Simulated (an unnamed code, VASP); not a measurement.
# BPO4: VASP beside the unnamed code, part 2 of 3

Aim: how closely do two programs agree when they are given the same cell, functional and k mesh? Of the first pair: The cell is taken from a series of runs on this material, whose earlier steps may have relaxed, scaled, displaced or heated it; both programs get it as it stands.

VASP 6.6.1 and the unnamed code.

So far: Set-up; the unnamed code: relaxation of cell and atoms, PBEsol with D3(BJ).

### Step 3. VASP: relaxation of cell and atoms, PBEsol with D3(BJ)

Level of this step: PBEsol with D3(BJ); plane waves and PAW (B, P, O) (VASP).

The same cell, functional, mesh and smearing now go to VASP, with its own data sets.

Lines of VASP's logs that name or quote its potential files are left out.

INCAR

```
SYSTEM = BPO4
PREC = Accurate
ENCUT = 600
EDIFF = 1E-07
NELM = 120
ISMEAR = 0
SIGMA = 0.02
LREAL = .FALSE.
ALGO = Normal
GGA = PS
IVDW = 12
NBANDS = 66
LORBIT = 11
LWAVE = .FALSE.
LCHARG = .FALSE.
ISIF = 3
IBRION = 2
NSW = 80
EDIFFG = -0.005
LASPH = .TRUE.
GGA_COMPAT = .FALSE.
NELMIN = 4
EFERMI = MIDGAP
KPAR = 4
```

POSCAR

```
BPO4
1.0
    4.4605000000      0.0000000000      0.0000000000
   -2.2302500000      3.8629060000      0.0000000000
    0.0000000000      0.0000000000      9.9000000000
B P O
3 3 12
Direct
    0.4638000367      0.0000000143      0.3333333333
    0.0000000000      0.4638000510      0.6666666667
    0.5361999633      0.5361999776      0.0000000000
    0.4638999935      0.0000000143      0.8333333333
    0.0000000000      0.4639000078      0.1666666667
    0.5361000065      0.5361000208      0.5000000000
    0.4052000060      0.2820000527      0.8893900000
    0.7179999616      0.1231999819      0.2227233333
    0.8768000324      0.5948000083      0.5560566667
    0.2820000384      0.4052000203      0.1106100000
    0.1231999676      0.7179999759      0.7772766667
    0.5947999940      0.8768000467      0.4439433333
    0.4069000679      0.2715000450      0.3849000000
    0.7284999693      0.1354000515      0.7182333333
    0.8645999628      0.5930999464      0.0515666667
    0.2715000307      0.4069000822      0.6151000000
    0.1354000372      0.7284999836      0.2817666667
    0.5930999321      0.8645999771      0.9484333333
```

KPOINTS

```
Automatic mesh
0
Gamma
6 6 2
0 0 0
```

The projector-augmented-wave data sets are B, P and O (PBE family, release 64).

On the command line:

```bash
mpirun -np 4 vasp_std
```

Numbers of over 12 decimals in the logs are rounded to 6 here.

The program printed:

```text
[banner, memory and clock lines left out]
running    4 mpi-ranks, on    1 nodes
 distrk:  each k-point on    1 cores,    4 groups
 distr:  one band on    1 cores,    1 groups

 POSCAR found type information on POSCAR B P O
 POSCAR found :  3 types and      18 ions
|                                                                             |
|               ----> ADVICE to this user running VASP <----                  |
|                                                                             |
|     You have a (more or less) 'large supercell' and for larger cells it     |
|     might be more efficient to use real-space projection operators.         |
|     Therefore, try LREAL= Auto in the INCAR file.                           |
|     Mind: For very accurate calculation, you might also keep the            |
|     reciprocal projection scheme (i.e. LREAL=.FALSE.).                      |
|                                                                             |

|                                                                             |
|               ----> ADVICE to this user running VASP <----                  |
|                                                                             |
|     You enforced a specific xc type in the INCAR file but a different       |
|     [... a line on the potential file left out ...]
|     I HOPE YOU KNOW WHAT YOU ARE DOING!                                     |
|                                                                             |

 LDA part: xc-table for (Slater+PW92), standard interpolation
 POSCAR, INCAR and KPOINTS ok, starting setup
 FFT: planning ... GRIDC
 FFT: planning ... GRID_SOFT
 FFT: planning ... GRID
 WAVECAR not read
 entering main loop
       N       E                     dE             d eps       ncg     rms          rms(c)
DAV:   1     0.612349610150E+03    0.61235E+03   -0.57783E+04  1856   0.157E+03
DAV:   2    -0.118717165827E+03   -0.73107E+03   -0.70872E+03  2260   0.354E+02
DAV:   3    -0.155939968392E+03   -0.37223E+02   -0.36986E+02  2336   0.807E+01
DAV:   4    -0.156390567443E+03   -0.45060E+00   -0.44948E+00  2256   0.965E+00
DAV:   5    -0.156397644952E+03   -0.70775E-02   -0.70728E-02  2240   0.115E+00    0.413E+01
DAV:   6    -0.143226533413E+03    0.13171E+02   -0.42769E+01  2200   0.264E+01    0.213E+01
DAV:   7    -0.143126090284E+03    0.10044E+00   -0.23026E+00  2168   0.557E+00    0.491E+00
DAV:   8    -0.143084016888E+03    0.42073E-01   -0.11078E-01  2296   0.157E+00    0.200E+00
DAV:   9    -0.143084354611E+03   -0.33772E-03   -0.31054E-02  2200   0.853E-01    0.293E-01
DAV:  10    -0.143084859185E+03   -0.50457E-03   -0.80246E-04  2264   0.121E-01    0.116E-01
DAV:  11    -0.143085132016E+03   -0.27283E-03   -0.23486E-04  2224   0.720E-02    0.234E-02
DAV:  12    -0.143085140273E+03   -0.82575E-05   -0.90554E-06  2240   0.133E-02    0.892E-03
DAV:  13    -0.143085145544E+03   -0.52709E-05   -0.54971E-06  2160   0.988E-03    0.178E-03
DAV:  14    -0.143085145650E+03   -0.10603E-06   -0.14420E-07  1632   0.214E-03    0.995E-04
DAV:  15    -0.143085145722E+03   -0.72116E-07   -0.10133E-07  1464   0.168E-03
   1 F= -.14496683E+03 E0= -.14496683E+03  d E =-.144967E+03
[... from here on, the cycles between the ionic steps are left out ...]
   2 F= -.14467463E+03 E0= -.14467463E+03  d E =0.292202E+00
  12 F= -.14501813E+03 E0= -.14501813E+03  d E =-.643988E-03
  13 F= -.14501907E+03 E0= -.14501907E+03  d E =-.158649E-02
  14 F= -.14501960E+03 E0= -.14501960E+03  d E =-.527151E-03
  15 F= -.14501972E+03 E0= -.14501972E+03  d E =-.646209E-03
  16 F= -.14501991E+03 E0= -.14501991E+03  d E =-.188282E-03
  17 F= -.14501991E+03 E0= -.14501991E+03  d E =-.189436E-03
  18 F= -.14502005E+03 E0= -.14502005E+03  d E =-.140863E-03
  19 F= -.14502011E+03 E0= -.14502011E+03  d E =-.203792E-03
  20 F= -.14502018E+03 E0= -.14502018E+03  d E =-.734703E-04
  21 F= -.14502018E+03 E0= -.14502018E+03  d E =-.735000E-04
 curvature:  -0.62 expect dE=-0.670E-04 dE for cont linesearch -0.164E-08
 trial: gam= 0.24217 g(F)=  0.718E-04 g(S)=  0.363E-04 ort = 0.161E-05 (trialstep = 0.424E+00)
 search vector abs. value=  0.167E-03
 bond charge predicted
       N       E                     dE             d eps       ncg     rms          rms(c)
DAV:   1    -0.143136367310E+03    0.32617E-03   -0.51794E-03  1922   0.326E-01    0.380E-02
DAV:   2    -0.143136354326E+03    0.12984E-04   -0.13054E-04  2304   0.506E-02    0.152E-02
DAV:   3    -0.143136350812E+03    0.35137E-05   -0.10773E-05  2224   0.147E-02    0.603E-03
DAV:   4    -0.143136350384E+03    0.42860E-06   -0.11664E-06  2238   0.552E-03    0.241E-03
DAV:   5    -0.143136350457E+03   -0.72978E-07   -0.23684E-07  1432   0.253E-03
  22 F= -.14502021E+03 E0= -.14502021E+03  d E =-.285011E-04
 trial-energy change:   -0.000029  1 .order   -0.000029   -0.000046   -0.000011
 step:   0.5597(harm=  0.5597)  dis= 0.00034  next Energy=  -145.020214 (dE=-0.304E-04)
 reached required accuracy - stopping structural energy minimisation
```

Parts of OUTCAR (step 3):

```text
ion  position               nearest neighbor table
   1  0.464  0.000  0.333-  17 1.45  13 1.45   8 1.47  12 1.47
   2  0.000  0.464  0.667-  14 1.45  16 1.45  11 1.47   9 1.47
   3  0.536  0.536  0.000-  18 1.45  15 1.45   7 1.47  10 1.47
   4  0.464  0.000  0.833-  11 1.51   7 1.51  14 1.53  18 1.53
   5  0.000  0.464  0.167-   8 1.51  10 1.51  17 1.53  15 1.53
   6  0.536  0.536  0.500-  12 1.51   9 1.51  13 1.53  16 1.53
   7  0.405  0.282  0.889-   3 1.47   4 1.51
   8  0.718  0.123  0.223-   1 1.47   5 1.51
   9  0.877  0.595  0.556-   2 1.47   6 1.51
  10  0.282  0.405  0.111-   3 1.47   5 1.51
  11  0.123  0.718  0.777-   2 1.47   4 1.51
  12  0.595  0.877  0.444-   1 1.47   6 1.51
  13  0.407  0.272  0.385-   1 1.45   6 1.53
  14  0.728  0.135  0.718-   2 1.45   4 1.53
  15  0.865  0.593  0.052-   3 1.45   5 1.53
  16  0.272  0.407  0.615-   2 1.45   6 1.53
  17  0.135  0.728  0.282-   1 1.45   5 1.53
  18  0.593  0.865  0.948-   3 1.45   4 1.53

  LATTYP: Found a hexagonal cell.
 ALAT       =     4.4605000000
 C/A-ratio  =     2.2194821208

 Subroutine GETGRP returns: Found  6 space group operations
 (whereof  2 operations were pure point group operations)

The static configuration has the point symmetry C_2 .
 The point group associated with its full space group is D_3 .

 Found     14 irreducible k-points:

   k-points           NKPTS =     14   k-points in BZ     NKDIM =     14   number of bands    NBANDS=     66

   dimension x,y,z NGX =    36 NGY =   36 NGZ =   80
   dimension x,y,z NGXF=    72 NGYF=   72 NGZF=  160

   ENCUT  =  600.0 eV  44.10 Ry    6.64 a.u.   8.91  8.91 19.77*2*pi/ulx,y,z

   NELECT =      96.0000    total number of electrons

 k-points in reciprocal lattice and weights: Automatic mesh
   0.00000000  0.00000000  0.00000000       0.014
   0.16666667  0.00000000  0.00000000       0.083
   0.33333333  0.00000000  0.00000000       0.083
   0.50000000  0.00000000  0.00000000       0.042
   0.16666667  0.16666667  0.00000000       0.083
   0.33333333  0.16666667  0.00000000       0.167
   0.33333333  0.33333333  0.00000000       0.028
   0.00000000  0.00000000  0.50000000       0.014
   0.16666667  0.00000000  0.50000000       0.083
[...]
0.33333333  0.16666667  0.50000000       0.167
   0.33333333  0.33333333  0.50000000       0.028

 Edisp (eV)   -1.88349

 average (electrostatic) potential at core
       1 -30.0215       2 -30.0215       3 -30.0215       4 -86.8075       5 -86.8075
       6 -86.8075       7 -71.8615       8 -71.8615       9 -71.8615      10 -71.8615
      11 -71.8615      12 -71.8615      13 -71.8665      14 -71.8665      15 -71.8665
      16 -71.8665      17 -71.8665      18 -71.8665

 E-fermi :   5.7445

 k-point     1 :       0.0000    0.0000    0.0000
  band No.  band energies     occupation
    ...
     44       1.6000      2.00000
     45       1.6000      2.00000
     46       1.7983      2.00000
     47       1.7983      2.00000
     48       2.0296      2.00000
     49       9.3363      0.00000
     50      10.0647      0.00000
     51      10.4986      0.00000
     52      10.4986      0.00000
     53      11.1624      0.00000
    ...

 k-point     2 :       0.1667    0.0000    0.0000
  band No.  band energies     occupation
    ...
     44       1.5103      2.00000
     45       1.5265      2.00000
     46       1.8283      2.00000
     47       1.8822      2.00000
     48       1.9886      2.00000
     49       9.7775      0.00000
     50      10.2499      0.00000
     51      10.5595      0.00000
     52      10.5957      0.00000
     53      11.0452      0.00000
    ...

 k-point     3 :       0.3333    0.0000    0.0000
  band No.  band energies     occupation
    ...
     44       1.2386      2.00000
     45       1.4340      2.00000
     46       1.8270      2.00000
     47       2.0051      2.00000
     48       2.0204      2.00000
     49      10.5326      0.00000
     50      10.6123      0.00000
     51      10.8063      0.00000
     52      10.8489      0.00000
     53      11.0930      0.00000
    ...

 Edisp (eV)   -1.88386

  Total       0.00637     0.00637    -0.05382     0.00000     0.00000     0.00000
  in kB       0.05987     0.05987    -0.50623     0.00000     0.00000     0.00000
  external pressure =       -0.13 kB  Pullay stress =        0.00 kB

  energy-cutoff  :      600.00
  volume of cell :      170.35
      direct lattice vectors                 reciprocal lattice vectors
     4.452563976 -0.000000000 -0.000000000     0.224589698  0.129666933  0.000000000
    -2.226281988  3.856033204 -0.000000000     0.000000000  0.259333866  0.000000000
     0.000000000 -0.000000000  9.921957750     0.000000000  0.000000000  0.100786561

 POSITION                                       TOTAL-FORCE (eV/Angst)
 -----------------------------------------------------------------------------------
      2.06484      0.00000      3.30732        -0.000034      0.000000     -0.000000
      3.42014      1.78821      6.61464         0.000017     -0.000029     -0.000000
      1.19386      2.06783     -0.00000         0.000017      0.000029     -0.000000
      2.06107      0.00000      8.26830         0.002539     -0.000000     -0.000000
      3.42203      1.78494      1.65366        -0.001270      0.002199     -0.000000
      1.19575      2.07110      4.96098        -0.001270     -0.002199     -0.000000
      1.15681      1.10328      8.82006         0.001529     -0.000764      0.000178
      2.91869      0.45019      2.20542        -0.000103      0.001706      0.000178
      2.60334      2.30256      5.51274        -0.001426     -0.000942      0.000178
      0.37706      1.55347      1.10190        -0.001426      0.000942     -0.000178
     -1.06947      2.75276      7.71654         0.001529      0.000764     -0.000178
      0.69241      3.40584      4.40922        -0.000103     -0.001706     -0.000178
      1.19241      1.05774      3.80618        -0.003935      0.002749      0.001215
      2.94033      0.50379      7.11350        -0.000413     -0.004782      0.001215
      2.54611      2.29451      0.49886         0.004348      0.002033      0.001215
      0.31983      1.56152      6.11578         0.004348     -0.002033     -0.001215
     -1.03388      2.79829      2.80846        -0.003935     -0.002749     -0.001215
      0.71405      3.35225      9.42310        -0.000413      0.004782     -0.001215
 -----------------------------------------------------------------------------------
    total drift:                                0.000283     -0.000206     -0.000037

  FREE ENERGIE OF THE ION-ELECTRON SYSTEM (eV)
  ---------------------------------------------------
  free  energy   TOTEN  =      -145.0202120428 eV

  energy  without entropy=     -145.0202120428  energy(sigma->0) =     -145.02021204

 reached required accuracy - stopping structural energy minimisation

 total charge
# of ion       s       p       d       tot
------------------------------------------
    1        0.645   1.314   0.000   1.960
    2        0.645   1.314   0.000   1.960
    3        0.645   1.314   0.000   1.960
    4        0.898   1.513   0.000   2.411
    5        0.898   1.513   0.000   2.411
    6        0.898   1.513   0.000   2.411
    7        1.547   3.699   0.000   5.246
    8        1.547   3.699   0.000   5.246
    9        1.547   3.699   0.000   5.246
   10        1.547   3.699   0.000   5.246
   11        1.547   3.699   0.000   5.246
   12        1.547   3.699   0.000   5.246
   13        1.547   3.696   0.000   5.243
   14        1.547   3.696   0.000   5.243
   15        1.547   3.696   0.000   5.243
   16        1.547   3.696   0.000   5.243
   17        1.547   3.696   0.000   5.243
   18        1.547   3.696   0.000   5.243
--------------------------------------------------
tot         23.197  52.851   0.000  76.048

[... 3 further parts left out ...]
```

CONTCAR:

```
BPO4
   1.00000000000000
     4.4525639763387819   -0.0000000000000000   -0.0000000000000000
    -2.2262819881693909    3.8560332036025247   -0.0000000000000000
     0.0000000000000000   -0.0000000000000000    9.9219577500738136
  B               P               O
     3     3    12
Direct
     0.4637427480283210    0.0000000142999994    0.3333333332999970
     0.9999999999985025    0.4637427623253260    0.6666666667000030
     0.5362572519731763    0.5362572662746729    0.0000000000000000
     0.4628945463724825    0.0000000142999994    0.8333333332999970
     0.9999999999972541    0.4628945606669902    0.1666666667000030
     0.5371054536302636    0.5371054679330087    0.5000000000000000
     0.4028669536950314    0.2861169803496833    0.8889434613216315
     0.7138830339471957    0.1167500019522722    0.2222767946216357
     0.8832500123577729    0.5971330605980428    0.5556101280216345
     0.2861169660597294    0.4028669680019560    0.1110565386783685
     0.1167499876453475    0.7138830482503155    0.7777232053783644
     0.5971330462949231    0.8832500266477267    0.4443898719783655
     0.4049560673860681    0.2743075529502275    0.3836118322598362
     0.7256924613517545    0.1306485430387674    0.7169451655598330
     0.8693514712621777    0.5950439469110104    0.0502784989598321
     0.2743075386511666    0.4049560816889956    0.6163881677401640
     0.1306485287358472    0.7256924756497783    0.2830548344401667
     0.5950439326129860    0.8693514855612313    0.9497215010401682
```

The run keeps the 6 symmetry operations of its start, so it cannot find a distortion of lower symmetry.

### Step 4. Side by side

Known differences besides the potentials themselves: the cutoff is 420 eV in the unnamed code and 600 eV in VASP; the unnamed code makes its cores anew for this functional, VASP keeps those of its PBE data sets; the unnamed code adds a Pulay correction to the stress that steers its cell, VASP none. Total energies have different zeros and are not compared.

The two programs side by side:

```
                                         quantity  unnamed   VASP  difference
                                      volume (Å³)  170.57  170.35     +0.13 %
edge a after relaxation, in the typed setting (Å)   4.456   4.453     +0.07 %
edge c after relaxation, in the typed setting (Å)   9.920   9.922     -0.02 %
```

(Continued in part 3 of 3.)

[Lines on the potential files, build, host, timing and source positions are cut from VASP's logs without a mark.]

[Logs are printed without paths, hosts, clocks, repeated set-up lines and the standing remarks that a program may print on its own settings, such as how far it seeks lower states.]

[Hosts, paths, dates, database ids (printed as entryN), source tags and the programs' standing remarks are cut or masked in the printed files.]

[VASP runs that did not converge can be left out without a line of their own.]
